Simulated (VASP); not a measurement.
# H4C (Fmm2) in VASP: notebook

Runs on H4C. Level: LDA. Tasks: single point.

Everything below comes from runs of VASP 6.6.1. Logs are shortened: lines on timing, memory, paths and dates and some standing lists are left out, and cuts for length are marked.

**1. The cell of the first run**

The structure is orthorhombic, space group Fmm2 (No. 42). Conventional cell: a = 7.011 Å, b = 7.011 Å, c = 4.958 Å, α = 90.00°, β = 90.00°, γ = 90.00°. H (site symmetry m) has 1 C at 1.05 Å within 1.4 Å. Within 1.5 Å of H (site symmetry m) lie 1 C at 1.13 Å. Within 1.4 Å of C (site symmetry mm2) lie 4 H at 1.05 to 1.13 Å.

**2. Single point, LDA (all C atoms moved +0.075 Å, as atom 5 along Cartesian [0 0 1])**

INCAR reads:

```
PREC = Accurate
ENCUT = 600
EDIFF = 1E-6
ISMEAR = 0
SIGMA = 0.05
LREAL = F
LASPH = T
NELM = 120
ALGO = Normal
ISIF = 2
LWAVE = F
LCHARG = F
GGA = CA
NBANDS = 12
GGA_COMPAT = F
```

KPOINTS reads:

```
regular mesh
0
Gamma
  6 6 6
```

POSCAR reads:

```
H4C
1.0
   -2.4789246809      2.4789246809      2.4789246809
    2.4789246809     -2.4789246809      2.4789246809
    2.4789246809      2.4789246809     -2.4789246809
H C
4 1
Direct
    0.0000000000      0.0000000000      0.7463128700
    0.7463128700      0.0000000000      0.0000000000
    0.0000000000      0.7463128700      0.0000000000
    0.2536871300      0.2536871300      0.2536871300
    0.0151275270      0.0151275270      0.0000000000
```

Potentials or basis: VASP PAW LDA potentials, release 64 (H, C).

On the command line:

```sh
$ cat potpaw_LDA.64/H/POTCAR potpaw_LDA.64/C/POTCAR > POTCAR
$ mpirun -np 1 vasp_std > vasp.out
```

OUTCAR:

```text
PREC = Accurate
   ENCUT = 600
   EDIFF = 1E-6
   ISMEAR = 0
   LREAL = F
   LASPH = T
   NELM = 120
   ISIF = 2
   GGA = CA

 ion  position               nearest neighbor table
   1  0.000  0.000  0.746-   5 1.05
   2  0.746  0.000  0.000-   5 1.13
   3  0.000  0.746  0.000-   5 1.13
   4  0.254  0.254  0.254-   5 1.05
   5  0.015  0.015  0.000-   1 1.05   4 1.05   3 1.13   2 1.13

  LATTYP: Found a body centered cubic cell.
 ALAT       =     4.9578493618

  Lattice vectors:

 A1 = (  -2.4789246809,   2.4789246809,   2.4789246809)
 A2 = (   2.4789246809,  -2.4789246809,   2.4789246809)
 A3 = (   2.4789246809,   2.4789246809,  -2.4789246809)

Analysis of symmetry for initial positions (statically):
=====================================================================
 Subroutine PRICEL returns:
 Original cell was already a primitive cell.

 Routine SETGRP: Setting up the symmetry group for a
 body centered cubic supercell.

 Subroutine GETGRP returns: Found  4 space group operations
 (whereof  4 operations were pure point group operations)
 out of a pool of 48 trial point group operations.

The static configuration has the point symmetry C_2v.

Analysis of symmetry for dynamics (positions and initial velocities):
=====================================================================
 Subroutine PRICEL returns:
 Original cell was already a primitive cell.

 Routine SETGRP: Setting up the symmetry group for a
 body centered cubic supercell.

 Subroutine GETGRP returns: Found  4 space group operations
 (whereof  4 operations were pure point group operations)
 out of a pool of 48 trial point group operations.

The dynamic configuration has the point symmetry C_2v.

 Subroutine INISYM returns: Found  4 space group operations
 (whereof  4 operations are pure point group operations),
 and found     1 'primitive' translations

----------------------------------------------------------------------------------------

                                     Primitive cell

  volume of cell :      60.9326

  direct lattice vectors                    reciprocal lattice vectors
    -2.478924681  2.478924681  2.478924681     0.000000000  0.201700360  0.201700360
     2.478924681 -2.478924681  2.478924681     0.201700360  0.000000000  0.201700360
     2.478924681  2.478924681 -2.478924681     0.201700360  0.201700360  0.000000000

  length of vectors
     4.293623495  4.293623495  4.293623495     0.285247384  0.285247384  0.285247384

  position of ions in fractional coordinates (direct lattice)
     0.000000000  0.000000000  0.746312870
     0.746312870  0.000000000  0.000000000
     0.000000000  0.746312870  0.000000000
     0.253687130  0.253687130  0.253687130
     0.015127527  0.015127527  0.000000000

  ion indices of the primitive-cell ions
   primitive index   ion index
                 1           1
                 2           2
                 3           3
                 4           4
                 5           5

----------------------------------------------------------------------------------------

 KPOINTS: regular mesh

Automatic generation of k-mesh.
 Grid dimensions read from file:
 generate k-points for:    6    6    6

 Generating k-lattice:

  Cartesian coordinates                     Fractional coordinates (reciprocal lattice)
     0.000000000  0.033616727  0.033616727     0.166666667  0.000000000  0.000000000
     0.033616727  0.000000000  0.033616727     0.000000000  0.166666667  0.000000000
     0.033616727  0.033616727  0.000000000     0.000000000  0.000000000  0.166666667

  Length of vectors
     0.047541231  0.047541231  0.047541231

  Shift w.r.t. Gamma in fractional coordinates (k-lattice)
     0.000000000  0.000000000  0.000000000

 Subroutine IBZKPT returns following result:
 ===========================================

 Found     46 irreducible k-points:

 Following reciprocal coordinates:
            Coordinates               Weight
  0.000000  0.000000  0.000000      1.000000
  0.166667  0.000000  0.000000      8.000000
  0.000000  0.000000  0.166667      2.000000
  0.166667 -0.166667  0.000000      2.000000
  0.333333  0.000000  0.000000      8.000000
  0.000000  0.000000  0.333333      2.000000
[... 16 lines left out ...]
  0.166667  0.166667  0.166667      4.000000
  0.500000 -0.166667 -0.166667      4.000000
 [... further k-points ...]
   k-points           NKPTS =     46   k-points in BZ     NKDIM =     46   number of bands    NBANDS=     12
   number of dos      NEDOS =    301   number of ions     NIONS =      5
   total plane-waves  NPLWV =  46656
   dimension x,y,z NGX =    36 NGY =   36 NGZ =   36
   dimension x,y,z NGXF=    72 NGYF=   72 NGZF=   72
   ions per type =               4   1
   NGX,Y,Z   is equivalent  to a cutoff of  13.94, 13.94, 13.94 a.u.
   NGXF,Y,Z  is equivalent  to a cutoff of  27.88, 27.88, 27.88 a.u.
 SYSTEM =  unknown system
   PREC   = accura    normal or accurate (medium, high low for compatibility)
   ISTART =      0    job   : 0-new  1-cont  2-samecut
   ICHARG =      2    charge: 1-file 2-atom 10-const
   ISPIN  =      1    spin polarized calculation?
   LNONCOLLINEAR =      F non collinear calculations
   LSORBIT =      F    spin-orbit coupling
   LASPH  =      T    aspherical Exc in radial PAW
   ENCUT  =  600.0 eV  44.10 Ry    6.64 a.u.   8.58  8.58  8.58*2*pi/ulx,y,z
   NELM   =    120;   NELMIN=  2; NELMDL= -5     # of ELM steps
   EDIFF  = 0.1E-05   stopping-criterion for ELM
   LREAL  =      F    real-space projection
   EDIFFG = 0.1E-04   stopping-criterion for IOM
   NSW    =      0    number of steps for IOM
   IBRION =     -1    ionic relax: 0-MD 1-quasi-New 2-CG
   NFREE  =      0    steps in history (QN), initial steepest desc. (CG)
   ISIF   =      2    stress and relaxation
   ISYM   =      2    0-nonsym 1-usesym 2-fastsym
   POTIM  = 0.5000    time-step for ionic-motion
   TEBEG  =    0.0;   TEEND  =   0.0 temperature during run
   PSTRESS=    0.0 pullay stress
   NELECT =       8.0000    total number of electrons
   NUPDOWN=      -1.0000    fix difference up-down
   EMIN   =  10.00;   EMAX   =-10.00  energy-range for DOS
   EFERMI =   0.00;   METHOD = LEGACY
   ISMEAR =     0;   SIGMA  =   0.05  broadening in eV -4-tet -1-fermi 0-gaus
   EFERMI_NEDOS =   21; number of points for ismear=-14 and -15
   IALGO  =     38    algorithm
   IMIX   =      4    mixing-type and parameters
     AMIX     =   0.40;   BMIX     =  1.00
     AMIX_MAG =   1.60;   BMIX_MAG =  1.00
  volume/ion in A,a.u.               =      12.19        82.24
  Fermi-wavevector in a.u.,A,eV,Ry     =   0.832060  1.572366  9.419646  0.692324
  Thomas-Fermi vector in A             =   1.945052
   LORBIT       =      0    0 simple, 1 ext, 2 COOP (PROOUT), +10 PAW based schemes
   GGA     = CA    functional components
   LHFCALC =     F    Hartree Fock is set to
   AEXX    =    0.0000 exact exchange contribution
   IVDW    =     0    specifies the selected vdW correction
   LEPSILON=     F    determine dielectric tensor
   LRPA    =     F    only Hartree local field effects (RPA)
 non-spin polarized calculation
 Gauss-broadening in eV      SIGMA  =   0.05
  energy-cutoff  :      600.00
  volume of cell :       60.93
 maximum number of plane-waves:      2093
 NGX is ok and might be reduce to    36
   NGX = 17   NGY = 17   NGZ = 17

 number of electron       7.9999999 magnetization

 Free energy of the ion-electron system (eV)
  ---------------------------------------------------
  ext. energy  EPLUGINS =         0.00000000
  ---------------------------------------------------
  free energy    TOTEN  =       -24.76336473 eV

  energy without entropy =      -24.76336473  energy(sigma->0) =      -24.76336473

 E-fermi :  -6.2436     XC(G=0):  -6.1626

 val. band max:       -6.5359211471   @ k =   0.0000   0.0000   0.0000
 cond. band min:       0.2415566255   @ k =   0.0000   0.0000   0.0000
 fundamental gap:      6.7774777726
 Fermi energy:        -6.2435620988

 k-point     1 :       0.0000    0.0000    0.0000
  band No.  band energies     occupation
      1     -15.1204      2.00000
      2      -7.5547      2.00000
      3      -6.9973      2.00000
      4      -6.5359      2.00000
      5       0.2416      0.00000
      6       4.7308      0.00000
      7       5.1759      0.00000
      8       5.6273      0.00000
      9       9.0586      0.00000
     10       9.0838      0.00000
     11       9.6508      0.00000
     12       9.6691      0.00000

 k-point     2 :       0.1667    0.0000    0.0000
  band No.  band energies     occupation
      1     -15.0648      2.00000
      2      -7.6447      2.00000
      3      -7.1141      2.00000
      4      -6.6263      2.00000
      5       0.6956      0.00000
      6       4.5068      0.00000
      7       4.9904      0.00000
      8       5.7800      0.00000
      9       7.8061      0.00000
     10       8.3559      0.00000
     11      10.6886      0.00000
     12      11.1676      0.00000

 k-point     3 :       0.0000    0.0000    0.1667
  band No.  band energies     occupation
      1     -15.0645      2.00000
      2      -7.7459      2.00000
      3      -7.0669      2.00000
      4      -6.5395      2.00000
      5       0.6507      0.00000
      6       4.3554      0.00000
      7       4.7613      0.00000
      8       6.1547      0.00000
      9       7.9511      0.00000
     10       8.3543      0.00000
     11      10.6267      0.00000
     12      11.1796      0.00000

 k-point     4 :       0.1667   -0.1667    0.0000
  band No.  band energies     occupation
      1     -15.0652      2.00000
      2      -7.5582      2.00000
      3      -7.0689      2.00000
      4      -6.7905      2.00000
      5       0.7375      0.00000
      6       4.9140      0.00000
      7       5.1463      0.00000
      8       5.2576      0.00000
      9       7.6289      0.00000
     10       8.3637      0.00000
     11      10.7523      0.00000
     12      11.1994      0.00000

 k-point     5 :       0.3333    0.0000    0.0000
  band No.  band energies     occupation
      1     -14.9488      2.00000
      2      -7.8834      2.00000
      3      -7.3186      2.00000
      4      -6.7400      2.00000
      5       1.6741      0.00000
      6       3.9234      0.00000
      7       4.2309      0.00000
      8       7.0358      0.00000
      9       7.9850      0.00000
     10       8.1886      0.00000
     11      10.1207      0.00000
     12      11.2723      0.00000
[... 228 lines left out ...]
      1     -14.8590      2.00000
      2      -7.8859      2.00000
      3      -7.3314      2.00000
      4      -7.1978      2.00000
      5       3.3389      0.00000
      6       3.5430      0.00000
      7       3.5445      0.00000
      8       6.9436      0.00000
      9       7.9019      0.00000
     10       8.1434      0.00000
     11      10.9381      0.00000
     12      10.9502      0.00000

 k-point    22 :       0.0000    0.3333    0.3333
  band No.  band energies     occupation
      1     -14.8577      2.00000
      2      -8.0648      2.00000
      3      -7.5089      2.00000
      4      -6.7594      2.00000
      5       2.9492      0.00000
      6       3.4702      0.00000
      7       3.4835      0.00000
      8       7.0666      0.00000
      9       8.3474      0.00000
     10       8.5026      0.00000
     11      10.6987      0.00000
     12      10.7949      0.00000

 k-point    23 :       0.1667    0.1667    0.1667
  band No.  band energies     occupation
      1     -14.9076      2.00000
      2      -8.0551      2.00000
      3      -7.2956      2.00000
      4      -6.7670      2.00000
      5       2.2669      0.00000
      6       3.4907      0.00000
      7       3.6944      0.00000
      8       7.2184      0.00000
      9       8.7328      0.00000
     10       9.2101      0.00000
     11      10.0637      0.00000
     12      11.4915      0.00000

 k-point    24 :       0.5000   -0.1667   -0.1667
  band No.  band energies     occupation
      1     -14.9089      2.00000
      2      -7.7320      2.00000
      3      -7.4889      2.00000
      4      -6.9741      2.00000
      5       2.4013      0.00000
      6       3.6564      0.00000
      7       3.8507      0.00000
      8       7.1243      0.00000
      9       8.6545      0.00000
     10       9.1614      0.00000
     11       9.2545      0.00000
     12      11.6524      0.00000

 [... further k-points ...]
[... 5 lines left out ...]
  --------------------------------------------------------------------------------------
  -------------------------------------------------------------------------------------
  Total        0.5043864      0.5043864      0.0554115      1.7486566      0.0000000      0.0000000
  in kB       13.2624556     13.2624556      1.4570032     45.9795925      0.0000000      0.0000000
  external PRESSURE =       9.3273048 kB  Pullay stress =       0.0000000 kB

 VOLUME and BASIS-vectors are now :
 -----------------------------------------------------------------------------
  energy-cutoff  :      600.00
  volume of cell :       60.93
      direct lattice vectors                 reciprocal lattice vectors
    -2.478924681  2.478924681  2.478924681     0.000000000  0.201700360  0.201700360
     2.478924681 -2.478924681  2.478924681     0.201700360  0.000000000  0.201700360
     2.478924681  2.478924681 -2.478924681     0.201700360  0.201700360  0.000000000

 POSITION                                       TOTAL-FORCE (eV/Angst)
 -----------------------------------------------------------------------------------
      1.85005      1.85005     -1.85005        -1.012591     -1.012591      1.192741
     -1.85005      1.85005      1.85005        -0.376235      0.376235      0.689806
      1.85005     -1.85005      1.85005         0.376235     -0.376235      0.689806
      0.62887      0.62887      0.62887         1.012591      1.012591      1.192741
      0.00000      0.00000      0.07500        -0.000000     -0.000000     -3.765092
 -----------------------------------------------------------------------------------
    total drift:                                0.000000      0.000000      0.000173

  FREE ENERGIE OF THE ION-ELECTRON SYSTEM (eV)
  ---------------------------------------------------
  free  energy   TOTEN  =       -24.7633647332 eV

  energy  without entropy=      -24.7633647332  energy(sigma->0) =      -24.76336473
```

Wall time 28 s (1 thread of Intel Xeon 8481C, shared host); peak memory 0.18 GiB.

What came out:

```
Free energy            : -24.7634 eV
Pressure               : 0.9 GPa
Largest force          : 3.765 eV/Å
Band gap on the k mesh : 6.78 eV
```

Forces on the atoms (eV/Å):
```
H   -1.013 -1.013  1.193
H   -0.376  0.376  0.690
H    0.376 -0.376  0.690
H    1.013  1.013  1.193
C    0.000  0.000 -3.765
```

Caveat: the cell differs from its parent crystal (all C atoms moved +0.075 Å, as atom 5 along Cartesian [0 0 1]); forces of over 1 eV/Å act on the atoms, so gaps and moduli don't describe the material at rest. A k mesh can miss the band edges.

**3. Single point, LDA (all C atoms moved +0.050 Å, as atom 5 along Cartesian [0 0 1])**

INCAR reads:

```
SYSTEM = H4C
ALGO     = Normal         ! electronic algorithm
EDIFF    = 1E-6           ! SCF threshold, eV
ENCUT    = 600            ! plane-wave cutoff, eV
GGA      = CA             ! functional
GGA_COMPAT= .FALSE.      
ISIF     = 2              ! what is computed and relaxed
ISMEAR   = 0              ! smearing method
LASPH    = .TRUE.         ! aspherical terms in the spheres
LCHARG   = .FALSE.        ! write CHGCAR
LREAL    = .FALSE.        ! projectors in reciprocal space
LWAVE    = .FALSE.        ! write WAVECAR
NBANDS   = 12             ! bands
NELM     = 120            ! most SCF steps
PREC     = Accurate       ! precision mode
SIGMA    = 0.05           ! smearing width, eV
```

KPOINTS reads:

```
k-points
0
G
  6 6 6
  0 0 0
```

POSCAR, as its differences from that of step 2:

```diff
@@ -12,2 +12,2 @@
     0.2536871300      0.2536871300      0.2536871300
-    0.0151275270      0.0151275270      0.0000000000
+    0.0100850180      0.0100850180      0.0000000000
```

Potentials or basis: VASP PAW LDA potentials, release 64 (H, C).

On the command line:

```sh
$ cat potpaw_LDA.64/H/POTCAR potpaw_LDA.64/C/POTCAR > POTCAR
$ mpirun -np 1 vasp_std > vasp.out
```

Wall time 46 s (1 thread of Intel Xeon 8481C, shared host); peak memory 0.18 GiB.

Results (log left out):

```
Free energy            : -24.8421 eV
Pressure               : 0.8 GPa
Largest force          : 2.526 eV/Å
Band gap on the k mesh : 6.95 eV
```

Forces in eV/Å, atoms in the order of the input:
```
H   -0.725 -0.725  0.865
H   -0.199  0.199  0.398
H    0.199 -0.199  0.398
H    0.725  0.725  0.865
C    0.000  0.000 -2.526
```

Stress tensor (GPa, compression positive):
```
0.96 3.06 0.00
3.06 0.96 0.00
0.00 0.00 0.43
```

Levels at points of the mesh, in eV from the valence-band top:
```csv
k point,band 2,band 3,band 4,band 5,band 6,band 7
"(0.00, 0.00, 0.00)",-0.68,-0.32,0.00,6.95,11.59,11.89
"(0.50, 0.00, 0.00)",-1.24,-0.68,-0.20,8.94,10.36,10.61
"(0.00, 0.00, 0.50)",-1.44,-0.59,-0.02,8.85,10.24,10.39
"(0.50, 0.50, 0.00)",-0.90,-0.70,-0.59,9.04,10.48,10.83
"(0.50, 0.50, 0.50)",-1.22,-0.90,-0.64,10.05,10.06,12.99
```

Caveat: the cell differs from its parent crystal (all C atoms moved +0.050 Å, as atom 5 along Cartesian [0 0 1]); forces of over 1 eV/Å act on the atoms, so gaps and moduli don't describe the material at rest.
